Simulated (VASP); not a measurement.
# Pa (I4/mmm) in VASP: single point with PBEsol+U

Aim: the single point of Pa with PBEsol+U.

Everything below comes from runs of VASP 6.6.1. Logs are shortened: lines on timing, memory, paths and dates and some standing lists are left out, and cuts for length are marked.

## 1. The cell of the first run

Symmetry: I4/mmm, No. 139, tetragonal system. Conventional cell: a = 3.925 Å, b = 3.925 Å, c = 3.238 Å, α = 90.00°, β = 90.00°, γ = 90.00°. Pa (site symmetry 4/mmm) has 14 Pa at 3.21 to 3.92 Å within 4.2 Å.

## 2. Single point, PBEsol+U, collinear spin

The input, INCAR:

```
PREC = Accurate
ENCUT = 520
EDIFF = 1E-6
ISMEAR = -1
SIGMA = 0.1
LREAL = F
LASPH = T
NELM = 150
ALGO = Normal
ISIF = 2
LWAVE = F
LCHARG = F
ISPIN = 2
MAGMOM = 1
LORBIT = 11
LMAXMIX = 6
LDAU = T
LDAUTYPE = 2
LDAUL = 3
LDAUU = 3.92
LDAUJ = 0
LDAUPRINT = 1
GGA = PS
NBANDS = 16
```

The input, KPOINTS:

```
Automatic mesh
0
Gamma
  15 15 15
```

The input, POSCAR:

```
Pa
1.0
   -1.9625000000      1.9625000000      1.6190000000
    1.9625000000     -1.9625000000      1.6190000000
    1.9625000000      1.9625000000     -1.6190000000
Pa
1
Direct
    0.0000000000      0.0000000000      0.0000000000
```

Potentials or basis: VASP PAW PBE potentials, release 64 (Pa).

Started as:

```console
cat potpaw_PBE.64/Pa/POTCAR > POTCAR
mpirun -np 1 vasp_std > vasp.out
```

OUTCAR:

```text
PREC = Accurate
   ENCUT = 520
   EDIFF = 1E-6
   ISMEAR = -1
   LREAL = F
   LASPH = T
   NELM = 150
   ISIF = 2
   ISPIN = 2
   LORBIT = 11
   GGA = PS

 ion  position               nearest neighbor table
   1  0.000  0.000  0.000-

  LATTYP: Found a body centered tetragonal cell.
 ALAT       =     3.9250000000
 C/A-ratio  =     0.8249681529

  Lattice vectors:

 A1 = (  -1.9625000000,   1.9625000000,   1.6190000000)
 A2 = (   1.9625000000,  -1.9625000000,   1.6190000000)
 A3 = (   1.9625000000,   1.9625000000,  -1.6190000000)

Analysis of symmetry for initial positions (statically):
=====================================================================
 Subroutine PRICEL returns:
 Original cell was already a primitive cell.

 Routine SETGRP: Setting up the symmetry group for a
 body centered tetragonal supercell.

 Subroutine GETGRP returns: Found 16 space group operations
 (whereof 16 operations were pure point group operations)
 out of a pool of 16 trial point group operations.

The static configuration has the point symmetry D_4h.

Analysis of symmetry for dynamics (positions and initial velocities):
=====================================================================
 Subroutine PRICEL returns:
 Original cell was already a primitive cell.

 Routine SETGRP: Setting up the symmetry group for a
 body centered tetragonal supercell.

 Subroutine GETGRP returns: Found 16 space group operations
 (whereof 16 operations were pure point group operations)
 out of a pool of 16 trial point group operations.

The dynamic configuration has the point symmetry D_4h.

Analysis of structural, dynamic, and magnetic symmetry:
=====================================================================
 Subroutine PRICEL returns:
 Original cell was already a primitive cell.

[... 180 lines left out ...]
  o =  0.0491  v = -0.9511 -0.0000 -0.3071 -0.0000  0.0104  0.0000 -0.0322  0.0000  0.0000  0.0000  0.0000  0.0000  0.0000  0.0000      0.0000  0.0000  0.0000  0.0000  0.0000  0.0000  0.0000  0.0000  0.0000  0.0000  0.0000  0.0000  0.0000  0.0000
  o =  0.0491  v = -0.0322  0.0000 -0.0104 -0.0000 -0.3071  0.0000  0.9511  0.0000  0.0000  0.0000  0.0000  0.0000  0.0000  0.0000      0.0000  0.0000  0.0000  0.0000  0.0000  0.0000  0.0000  0.0000  0.0000  0.0000  0.0000  0.0000  0.0000  0.0000
  o =  0.0496  v =  0.0000  0.0000  0.0000  0.0000  0.0000  0.0000  0.0000  0.0000  0.0000  0.0000 -0.0000  0.0000  1.0000 -0.0000      0.0000  0.0000  0.0000  0.0000  0.0000  0.0000  0.0000  0.0000  0.0000  0.0000  0.0000  0.0000  0.0000  0.0000
  o =  0.0496  v =  0.0000  0.0000  0.0000 -0.0000  0.0000  1.0000 -0.0000  0.0000  0.0000  0.0000  0.0000  0.0000  0.0000  0.0000      0.0000  0.0000  0.0000  0.0000  0.0000  0.0000  0.0000  0.0000  0.0000  0.0000  0.0000  0.0000  0.0000  0.0000
  o =  0.1260  v =  0.3072 -0.0000 -0.9516 -0.0000 -0.0000 -0.0000 -0.0000  0.0000  0.0000  0.0000  0.0000  0.0000  0.0000  0.0000      0.0000  0.0000  0.0000  0.0000  0.0000  0.0000  0.0000  0.0000  0.0000  0.0000  0.0000  0.0000  0.0000  0.0000
  o =  0.1260  v =  0.0000  0.0000 -0.0000 -0.0000  0.9516  0.0000  0.3072  0.0000  0.0000  0.0000  0.0000  0.0000  0.0000  0.0000      0.0000  0.0000  0.0000  0.0000  0.0000  0.0000  0.0000  0.0000  0.0000  0.0000  0.0000  0.0000  0.0000  0.0000
  o =  0.1260  v =  0.0000  0.0000  0.0000  0.0000  0.0000  0.0000  0.0000  0.0000 -0.0000 -0.0000  0.0000  0.9516 -0.0000  0.3072      0.0000  0.0000  0.0000  0.0000  0.0000  0.0000  0.0000  0.0000  0.0000  0.0000  0.0000  0.0000  0.0000  0.0000
  o =  0.1260  v =  0.0000  0.0000  0.0000  0.0000  0.0000  0.0000  0.0000  0.3072  0.0000 -0.9516 -0.0000 -0.0000 -0.0000 -0.0000      0.0000  0.0000  0.0000  0.0000  0.0000  0.0000  0.0000  0.0000  0.0000  0.0000  0.0000  0.0000  0.0000  0.0000

 number of electron      13.0000000 magnetization      -0.0003433

 Free energy of the ion-electron system (eV)
  ---------------------------------------------------
  ext. energy  EPLUGINS =         0.00000000
  ---------------------------------------------------
  free energy    TOTEN  =        -8.24027319 eV

  energy without entropy =       -8.18837896  energy(sigma->0) =       -8.21432607

 E-fermi :  13.2431     XC(G=0): -12.3092

 val. band max:       13.2361031264   @ k =  -0.2667  -0.4667   0.2667
 cond. band min:      13.2491224943   @ k =  -0.1333  -0.2000   0.0667
 fundamental gap:      0.0130193679
 Fermi energy:        13.2431322525

 spin component 1

 k-point     1 :       0.0000    0.0000    0.0000
  band No.  band energies     occupation
      1     -29.9799      1.00000
      2      -4.3997      1.00000
      3      -4.3997      1.00000
      4      -3.9613      1.00000
      5       8.0253      1.00000
      6      12.4101      0.99976
[... 895 lines left out ...]
      5      10.3041      1.00000
      6      11.6286      1.00000
[... 8 lines left out ...]
     15      18.3594      0.00000
     16      19.9945      0.00000

 [... further k-points ...]

------------------------ aborting loop because EDIFF is reached ----------------------------------------

  FORCE on cell =-STRESS in cart. coord.  units (eV):
  Direction    XX          YY          ZZ          XY          YZ          ZX
  --------------------------------------------------------------------------------------
  -------------------------------------------------------------------------------------
  Total        1.0019528      1.0019528      0.8636111      0.0000000     -0.0000000      0.0000000
  in kB       64.3623199     64.3623199     55.4756816      0.0000000     -0.0000000      0.0000000
  external PRESSURE =      61.4001071 kB  Pullay stress =       0.0000000 kB

 VOLUME and BASIS-vectors are now :
 -----------------------------------------------------------------------------
  energy-cutoff  :      520.00
  volume of cell :       24.94
      direct lattice vectors                 reciprocal lattice vectors
    -1.962500000  1.962500000  1.619000000     0.000000000  0.254777070  0.308832613
     1.962500000 -1.962500000  1.619000000     0.254777070  0.000000000  0.308832613
     1.962500000  1.962500000 -1.619000000     0.254777070  0.254777070  0.000000000

 POSITION                                       TOTAL-FORCE (eV/Angst)
 -----------------------------------------------------------------------------------
      0.00000      0.00000      0.00000        -0.000000      0.000000     -0.000000
 -----------------------------------------------------------------------------------
    total drift:                               -0.000000     -0.000000     -0.000000

  FREE ENERGIE OF THE ION-ELECTRON SYSTEM (eV)
  ---------------------------------------------------
  free  energy   TOTEN  =        -8.2402731889 eV

  energy  without entropy=       -8.1883789579  energy(sigma->0) =       -8.21432607

 total charge

# of ion       s       p       d       f       tot
--------------------------------------------------
    1        2.273   5.840   1.943   0.919  10.976

 magnetization (x)

# of ion       s       p       d       f       tot
--------------------------------------------------
    1       -0.000  -0.000  -0.000  -0.000  -0.000
```

stdout:

```text
POSCAR found type information on POSCAR Pa
 POSCAR found :  1 types and       1 ions
 scaLAPACK will be used
 -----------------------------------------------------------------------------
|                                                                             |
|                                                                             |
|     You enforced a specific xc type in the INCAR file but a different       |
|     I HOPE YOU KNOW WHAT YOU ARE DOING!                                     |
|                                                                             |
 -----------------------------------------------------------------------------

 LDA part: xc-table for (Slater+PW92), standard interpolation
 POSCAR, INCAR and KPOINTS ok, starting setup
 FFT: planning ... GRIDC
 FFT: planning ... GRID_SOFT
 FFT: planning ... GRID
 WAVECAR not read
 entering main loop
```

Run time: 3.8 min. Hardware: 1 thread of AMD EPYC 7R43 (Zen 3), shared host; peak memory 0.28 GiB.

What came out:

| Quantity | Value |
| --- | --- |
| Free energy | -8.2403 eV |
| Pressure | 6.1 GPa |
| Net moment | 0.00 μB per cell |
| Valence electrons inside the program's atomic spheres | Pa 10.98 |

Eigenvalues of the final occupation matrices:
```tsv
site	spin	trace	eigenvalues
site 1 f	1	0.47	0.03 0.04 0.05 0.05 0.05 0.13 0.13
site 1 f	2	0.47	0.03 0.04 0.05 0.05 0.05 0.13 0.13
```

Caveat: the cell stands under pressure; the PAW data sets were made with another functional, which shifts forces and pressure a little; spin-orbit coupling is left out, which moves the levels of the heavy elements; the U is typed as a test and isn't derived for this compound.
